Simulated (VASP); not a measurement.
Write the native input for VASP 6.6.1 that does the following.

| Quantity | Value |
| --- | --- |
| Task | single point |
| Functional | PBE |
| Potentials or basis | VASP PAW PBE potentials, release 64 (S, W_sv, Mo_sv) |
| Cutoff | 520 eV |
| k mesh | 10 × 10 × 1 |
| Occupations | fermi-dirac, width 0.05 eV |
| Spin | no spin polarisation |
| Dipole correction | yes |
| Further INCAR settings | ALGO = Normal; EDIFF = 1e-07; NBANDS = 64 |

The structure of MoWS4 lies in POSCAR:

```
MoWS4
1.0
    3.1848889170      0.0000000000      0.0000000000
   -1.5924444585      2.7581947103      0.0000000000
    0.0000000000      0.0000000000     54.8604561540
S W Mo
8 2 2
Direct
    0.3333333300      0.6666666600      0.1367104929
    0.3333333300      0.6666666600      0.1935441021
    0.6666666700      0.3333333400      0.4127815611
    0.6666666700      0.3333333400      0.4693066620
    0.3333333300      0.6666666600      0.5306933380
    0.3333333300      0.6666666600      0.5875269472
    0.6666666700      0.3333333400      0.8067644062
    0.6666666700      0.3333333400      0.8632895071
    0.6666666700      0.3333333400      0.1651335500
    0.6666666700      0.3333333400      0.5591163951
    0.3333333300      0.6666666600      0.4410388224
    0.3333333300      0.6666666600      0.8350216674
```

The cell isn't the ideal one: the (0 0 1) slab of MoWS4, cut from the database cell, not relaxed.

These files were run (other wordings do the same):

INCAR

```
PREC = Accurate
ENCUT = 520
EDIFF = 1E-7
ISMEAR = -1
SIGMA = 0.05
LREAL = False
LASPH = True
NELM = 80
ALGO = Normal
ISIF = 2
LWAVE = False
LCHARG = True
LDIPOL = True
IDIPOL = 3
DIPOL = 0.5 0.5 0.500
GGA = PE
LELF = True
LVHAR = True
LVACPOTAV = True
NBANDS = 64
```

KPOINTS

```
Automatic mesh
0
Gamma
  10 10 1
```

Potentials or basis: VASP PAW PBE potentials, release 64 (S, W_sv, Mo_sv).

Launch:

```sh
$ cat potpaw_PBE.64/S/POTCAR potpaw_PBE.64/W_sv/POTCAR potpaw_PBE.64/Mo_sv/POTCAR > POTCAR
$ mpirun -np 1 vasp_std > vasp.out
```

Results of the run:

```yaml
Largest_force: 0.269 eV/Å
Band_gap_on_the_k_mesh: 1.30 eV, indirect (least direct gap 1.69 eV)
Ionisation_potential_of_the_upper_face: 5.45 eV
```

Caveat: spin-orbit coupling is left out, which moves the levels of the heavy elements.

Run time: 9.7 min on 1 thread of Intel(R) Xeon(R) 6975P-C (Granite Rapids) (shared host), peak memory 0.76 GiB.
